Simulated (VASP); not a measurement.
# ScF3 (Pm-3m) in VASP: notebook

ScF3 is run at these levels: r2SCAN; tasks: single point.

Everything below comes from runs of VASP 6.6.1. Logs are shortened: lines on timing, memory, paths and dates and some standing lists are left out, and cuts for length are marked.

## (1) The cell of the first run

The structure is cubic, space group Pm-3m (No. 221). Conventional cell: a = 3.958 Å, b = 3.958 Å, c = 3.958 Å, α = 90.00°, β = 90.00°, γ = 90.00°. Sc (site symmetry m-3m) has 6 F at 1.98 Å within 2.6 Å. Within 2.6 Å of F (site symmetry 4/mmm) lie 2 Sc at 1.98 Å.

## (2) Single point, r2SCAN

File POSCAR:

```
ScF3
1.0
    3.9582210551      0.0000000000      0.0000000000
    0.0000000000      3.9582210551      0.0000000000
    0.0000000000      0.0000000000      3.9582210551
Sc F
1 3
Direct
    0.0000000000      0.0000000000      0.0000000000
    0.5000000000      0.0000000000      0.0000000000
    0.0000000000      0.5000000000      0.0000000000
    0.0000000000      0.0000000000      0.5000000000
```

File INCAR.step1:

```
PREC = Accurate
ENCUT = 660
ISMEAR = 0
SIGMA = 0.01
LREAL = False
LASPH = True
NELM = 120
NBANDS = 24
GGA = PE
ALGO = Normal
EDIFF = 1E-5
LWAVE = True
LCHARG = False
GGA_COMPAT = False
```

File INCAR.step2:

```
PREC = Accurate
ENCUT = 660
EDIFF = 1E-6
ISMEAR = 0
SIGMA = 0.01
LREAL = False
LASPH = True
NELM = 120
ALGO = Normal
ISIF = 2
LWAVE = False
LCHARG = True
METAGGA = R2SCAN
LMIXTAU = True
LELF = True
LVHAR = True
NBANDS = 24
ISTART = 1
GGA_COMPAT = False
```

File KPOINTS:

```
Automatic mesh
0
Gamma
  6 6 6
```

Potentials or basis: VASP PAW PBE potentials, release 64 (Sc_sv, F).

Started as:

```console
cat potpaw_PBE.64/Sc_sv/POTCAR potpaw_PBE.64/F/POTCAR > POTCAR
cp INCAR.step1 INCAR
mpirun -np 1 vasp_std > vasp.out
cp INCAR.step2 INCAR
mpirun -np 1 vasp_std > vasp.out
```

OUTCAR:

```text
PREC = Accurate
   ENCUT = 660
   EDIFF = 1E-6
   ISMEAR = 0
   LREAL = False
   LASPH = True
   NELM = 120
   ISIF = 2
   METAGGA = R2SCAN
   ISTART = 1

 ion  position               nearest neighbor table
   1  0.000  0.000  0.000-   2 1.98   3 1.98   4 1.98   4 1.98   3 1.98   2 1.98
   2  0.500  0.000  0.000-   1 1.98   1 1.98
   3  0.000  0.500  0.000-   1 1.98   1 1.98
   4  0.000  0.000  0.500-   1 1.98   1 1.98

  LATTYP: Found a simple cubic cell.
 ALAT       =     3.9582210551

  Lattice vectors:

 A1 = (   3.9582210551,   0.0000000000,   0.0000000000)
 A2 = (   0.0000000000,   3.9582210551,   0.0000000000)
 A3 = (   0.0000000000,   0.0000000000,   3.9582210551)

Analysis of symmetry for initial positions (statically):
=====================================================================
 Subroutine PRICEL returns:
 Original cell was already a primitive cell.

 Routine SETGRP: Setting up the symmetry group for a
 simple cubic supercell.

 Subroutine GETGRP returns: Found 48 space group operations
 (whereof 48 operations were pure point group operations)
 out of a pool of 48 trial point group operations.

The static configuration has the point symmetry O_h .

Analysis of symmetry for dynamics (positions and initial velocities):
=====================================================================
 Subroutine PRICEL returns:
 Original cell was already a primitive cell.

 Routine SETGRP: Setting up the symmetry group for a
 simple cubic supercell.

 Subroutine GETGRP returns: Found 48 space group operations
 (whereof 48 operations were pure point group operations)
 out of a pool of 48 trial point group operations.

The dynamic configuration has the point symmetry O_h .

 Subroutine INISYM returns: Found 48 space group operations
 (whereof 48 operations are pure point group operations),
 and found     1 'primitive' translations

----------------------------------------------------------------------------------------

                                     Primitive cell

  volume of cell :      62.0155

  direct lattice vectors                    reciprocal lattice vectors
     3.958221055  0.000000000  0.000000000     0.252638745  0.000000000  0.000000000
     0.000000000  3.958221055  0.000000000     0.000000000  0.252638745  0.000000000
     0.000000000  0.000000000  3.958221055     0.000000000  0.000000000  0.252638745

  length of vectors
     3.958221055  3.958221055  3.958221055     0.252638745  0.252638745  0.252638745

  position of ions in fractional coordinates (direct lattice)
     0.000000000  0.000000000  0.000000000
     0.500000000  0.000000000  0.000000000
     0.000000000  0.500000000  0.000000000
     0.000000000  0.000000000  0.500000000

  ion indices of the primitive-cell ions
   primitive index   ion index
                 1           1
                 2           2
                 3           3
                 4           4

----------------------------------------------------------------------------------------

 KPOINTS: Automatic mesh

Automatic generation of k-mesh.
 Grid dimensions read from file:
 generate k-points for:    6    6    6

 Generating k-lattice:

  Cartesian coordinates                     Fractional coordinates (reciprocal lattice)
     0.042106458  0.000000000  0.000000000     0.166666667  0.000000000  0.000000000
     0.000000000  0.042106458  0.000000000     0.000000000  0.166666667  0.000000000
     0.000000000  0.000000000  0.042106458     0.000000000  0.000000000  0.166666667

  Length of vectors
     0.042106458  0.042106458  0.042106458

  Shift w.r.t. Gamma in fractional coordinates (k-lattice)
     0.000000000  0.000000000  0.000000000

 Subroutine IBZKPT returns following result:
 ===========================================

 Found     20 irreducible k-points:

 Following reciprocal coordinates:
            Coordinates               Weight
  0.000000  0.000000  0.000000      1.000000
  0.166667  0.000000  0.000000      6.000000
  0.333333  0.000000  0.000000      6.000000
  0.500000  0.000000  0.000000      3.000000
  0.166667  0.166667  0.000000     12.000000
  0.333333  0.166667  0.000000     24.000000
[... 12 lines left out ...]
  0.500000  0.500000  0.333333      6.000000
  0.500000  0.500000  0.500000      1.000000
   k-points           NKPTS =     20   k-points in BZ     NKDIM =     20   number of bands    NBANDS=     24
   number of dos      NEDOS =    301   number of ions     NIONS =      4
   total plane-waves  NPLWV =  46656
   dimension x,y,z NGX =    36 NGY =   36 NGZ =   36
   dimension x,y,z NGXF=    72 NGYF=   72 NGZF=   72
   ions per type =               1   3
   NGX,Y,Z   is equivalent  to a cutoff of  15.12, 15.12, 15.12 a.u.
   NGXF,Y,Z  is equivalent  to a cutoff of  30.24, 30.24, 30.24 a.u.
 SYSTEM =  unknown system
   PREC   = accura    normal or accurate (medium, high low for compatibility)
   ISTART =      1    job   : 0-new  1-cont  2-samecut
   ICHARG =      0    charge: 1-file 2-atom 10-const
   ISPIN  =      1    spin polarized calculation?
   LNONCOLLINEAR =      F non collinear calculations
   LSORBIT =      F    spin-orbit coupling
   LASPH  =      T    aspherical Exc in radial PAW
   ENCUT  =  660.0 eV  48.51 Ry    6.96 a.u.   8.29  8.29  8.29*2*pi/ulx,y,z
   NELM   =    120;   NELMIN=  2; NELMDL=  0     # of ELM steps
   EDIFF  = 0.1E-05   stopping-criterion for ELM
   LREAL  =      F    real-space projection
   EDIFFG = 0.1E-04   stopping-criterion for IOM
   NSW    =      0    number of steps for IOM
   IBRION =     -1    ionic relax: 0-MD 1-quasi-New 2-CG
   NFREE  =      0    steps in history (QN), initial steepest desc. (CG)
   ISIF   =      2    stress and relaxation
   ISYM   =      2    0-nonsym 1-usesym 2-fastsym
   POTIM  = 0.5000    time-step for ionic-motion
   TEBEG  =    0.0;   TEEND  =   0.0 temperature during run
   PSTRESS=    0.0 pullay stress
   NELECT =      32.0000    total number of electrons
   NUPDOWN=      -1.0000    fix difference up-down
   EMIN   =  10.00;   EMAX   =-10.00  energy-range for DOS
   EFERMI =   0.00;   METHOD = LEGACY
   ISMEAR =     0;   SIGMA  =   0.01  broadening in eV -4-tet -1-fermi 0-gaus
   EFERMI_NEDOS =   21; number of points for ismear=-14 and -15
   IALGO  =     38    algorithm
   IMIX   =      4    mixing-type and parameters
     AMIX     =   0.40;   BMIX     =  1.00
     AMIX_MAG =   1.60;   BMIX_MAG =  1.00
  volume/ion in A,a.u.               =      15.50       104.63
  Fermi-wavevector in a.u.,A,eV,Ry     =   1.313081  2.481363 23.458909  1.724181
  Thomas-Fermi vector in A             =   2.443428
   LORBIT       =      0    0 simple, 1 ext, 2 COOP (PROOUT), +10 PAW based schemes
   METAGGA = R2SCAN    functional components
   LHFCALC =     F    Hartree Fock is set to
   AEXX    =    0.0000 exact exchange contribution
   IVDW    =     0    specifies the selected vdW correction
   LEPSILON=     F    determine dielectric tensor
   LRPA    =     F    only Hartree local field effects (RPA)
 non-spin polarized calculation
 Gauss-broadening in eV      SIGMA  =   0.01
  energy-cutoff  :      660.00
  volume of cell :       62.02
 maximum number of plane-waves:      2417
 NGX is ok and might be reduce to    36
   NGX = 17   NGY = 17   NGZ = 17

 number of electron      32.0000008 magnetization

 Free energy of the ion-electron system (eV)
  ---------------------------------------------------
  ext. energy  EPLUGINS =         0.00000000
  ---------------------------------------------------
  free energy    TOTEN  =       -37.55514724 eV

  energy without entropy =      -37.55514724  energy(sigma->0) =      -37.55514724

 E-fermi :  -3.7810     XC(G=0):  -8.8520

 val. band max:       -3.8993298351   @ k =   0.5000   0.5000   0.5000
 cond. band min:       3.4213902731   @ k =   0.0000   0.0000   0.0000
 fundamental gap:      7.3207201083
 Fermi energy:        -3.7810376649

 k-point     1 :       0.0000    0.0000    0.0000
  band No.  band energies     occupation
      1     -51.1317      2.00000
      2     -28.8719      2.00000
      3     -28.8719      2.00000
      4     -28.8719      2.00000
      5     -25.1723      2.00000
      6     -24.9198      2.00000
[... 16 lines left out ...]
     23      13.4418      0.00000
     24      13.4418      0.00000

 k-point     2 :       0.1667    0.0000    0.0000
  band No.  band energies     occupation
      1     -51.1301      2.00000
      2     -29.0614      2.00000
      3     -28.8706      2.00000
      4     -28.8706      2.00000
      5     -25.1112      2.00000
      6     -24.9184      2.00000
[... 16 lines left out ...]
     23      11.9291      0.00000
     24      13.7341      0.00000

 k-point     3 :       0.3333    0.0000    0.0000
  band No.  band energies     occupation
      1     -51.1267      2.00000
      2     -29.3805      2.00000
      3     -28.8679      2.00000
      4     -28.8679      2.00000
      5     -25.0866      2.00000
      6     -24.9157      2.00000
[... 16 lines left out ...]
     23      10.0487      0.00000
     24      14.4038      0.00000

 k-point     4 :       0.5000    0.0000    0.0000
  band No.  band energies     occupation
      1     -51.1251      2.00000
      2     -29.5192      2.00000
      3     -28.8665      2.00000
      4     -28.8665      2.00000
      5     -25.0814      2.00000
      6     -24.9143      2.00000
[... 16 lines left out ...]
     23       8.9831      0.00000
     24      14.8010      0.00000

 k-point     5 :       0.1667    0.1667    0.0000
  band No.  band energies     occupation
      1     -51.1284      2.00000
      2     -29.0622      2.00000
      3     -29.0576      2.00000
      4     -28.8692      2.00000
      5     -25.0373      2.00000
      6     -24.7149      2.00000
[... 16 lines left out ...]
     23      11.9870      0.00000
     24      12.3962      0.00000

 k-point     6 :       0.3333    0.1667    0.0000
  band No.  band energies     occupation
      1     -51.1251      2.00000
      2     -29.3788      2.00000
      3     -29.0569      2.00000
      4     -28.8665      2.00000
      5     -25.0162      2.00000
      6     -24.6717      2.00000
[... 16 lines left out ...]
     23      10.2714      0.00000
     24      12.8349      0.00000
[... 271 lines left out ...]
 k-point    17 :       0.3333    0.3333    0.3333
  band No.  band energies     occupation
      1     -51.1167      2.00000
      2     -29.3739      2.00000
      3     -29.3690      2.00000
      4     -29.3690      2.00000
      5     -24.1452      2.00000
      6     -24.0829      2.00000
[... 16 lines left out ...]
     23      11.0056      0.00000
     24      11.8174      0.00000

 k-point    18 :       0.5000    0.3333    0.3333
  band No.  band energies     occupation
      1     -51.1151      2.00000
      2     -29.5090      2.00000
      3     -29.3706      2.00000
      4     -29.3673      2.00000
      5     -24.1232      2.00000
      6     -24.0818      2.00000
[... 16 lines left out ...]
     23      10.6754      0.00000
     24      11.4506      0.00000

 k-point    19 :       0.5000    0.5000    0.3333
  band No.  band energies     occupation
      1     -51.1134      2.00000
      2     -29.5073      2.00000
      3     -29.5073      2.00000
      4     -29.3674      2.00000
      5     -24.1013      2.00000
      6     -23.8271      2.00000
[... 16 lines left out ...]
     23      11.3286      0.00000
     24      11.3286      0.00000

 k-point    20 :       0.5000    0.5000    0.5000
  band No.  band energies     occupation
      1     -51.1117      2.00000
      2     -29.5056      2.00000
      3     -29.5056      2.00000
      4     -29.5056      2.00000
      5     -23.8259      2.00000
      6     -23.8259      2.00000
[... 16 lines left out ...]
     23      12.6415      0.00000
     24      12.6415      0.00000

------------------------ aborting loop because EDIFF is reached ----------------------------------------

  FORCE on cell =-STRESS in cart. coord.  units (eV):
  Direction    XX          YY          ZZ          XY          YZ          ZX
  --------------------------------------------------------------------------------------
  -------------------------------------------------------------------------------------
  Total        2.6539908      2.6539908      2.6539908     -0.0000000      0.0000000     -0.0000000
  in kB       68.5661664     68.5661664     68.5661664     -0.0000000      0.0000000     -0.0000000
  external PRESSURE =      68.5661664 kB  Pullay stress =       0.0000000 kB

 VOLUME and BASIS-vectors are now :
 -----------------------------------------------------------------------------
  energy-cutoff  :      660.00
  volume of cell :       62.02
      direct lattice vectors                 reciprocal lattice vectors
     3.958221055  0.000000000  0.000000000     0.252638745  0.000000000  0.000000000
     0.000000000  3.958221055  0.000000000     0.000000000  0.252638745  0.000000000
     0.000000000  0.000000000  3.958221055     0.000000000  0.000000000  0.252638745

 POSITION                                       TOTAL-FORCE (eV/Angst)
 -----------------------------------------------------------------------------------
      0.00000      0.00000      0.00000         0.000000      0.000000      0.000000
      1.97911      0.00000      0.00000         0.000000      0.000000      0.000000
      0.00000      1.97911      0.00000         0.000000      0.000000      0.000000
      0.00000      0.00000      1.97911         0.000000      0.000000      0.000000
 -----------------------------------------------------------------------------------
    total drift:                                0.000000      0.000000     -0.000000

  FREE ENERGIE OF THE ION-ELECTRON SYSTEM (eV)
  ---------------------------------------------------
  free  energy   TOTEN  =       -37.5551472443 eV

  energy  without entropy=      -37.5551472443  energy(sigma->0) =      -37.55514724
```

Run time: 2.1 min. Hardware: 1 thread of Intel Xeon (Emerald Rapids), shared host; peak memory 0.23 GiB.

Results:

- Free energy: -37.5551 eV
- Pressure: 6.9 GPa
- Band gap on the k mesh: 7.32 eV (least direct gap 7.84 eV)

Levels at points of the mesh, in eV from the valence-band top:
```
           k point  band 14  band 15  band 16  band 17  band 18  band 19
(0.00, 0.00, 0.00)    -0.52    -0.52    -0.52     7.32     7.32     7.32
(0.50, 0.00, 0.00)    -0.75    -0.55    -0.55     7.36     8.27     8.27
(0.50, 0.50, 0.00)    -0.99    -0.99    -0.01     8.31     8.31     8.99
(0.50, 0.50, 0.50)     0.00     0.00     0.00     9.04     9.04     9.04
```

Caveat: the cell stands under pressure; the PAW data sets were made with another functional, which shifts forces and pressure a little.

[end of part 1 of 2]
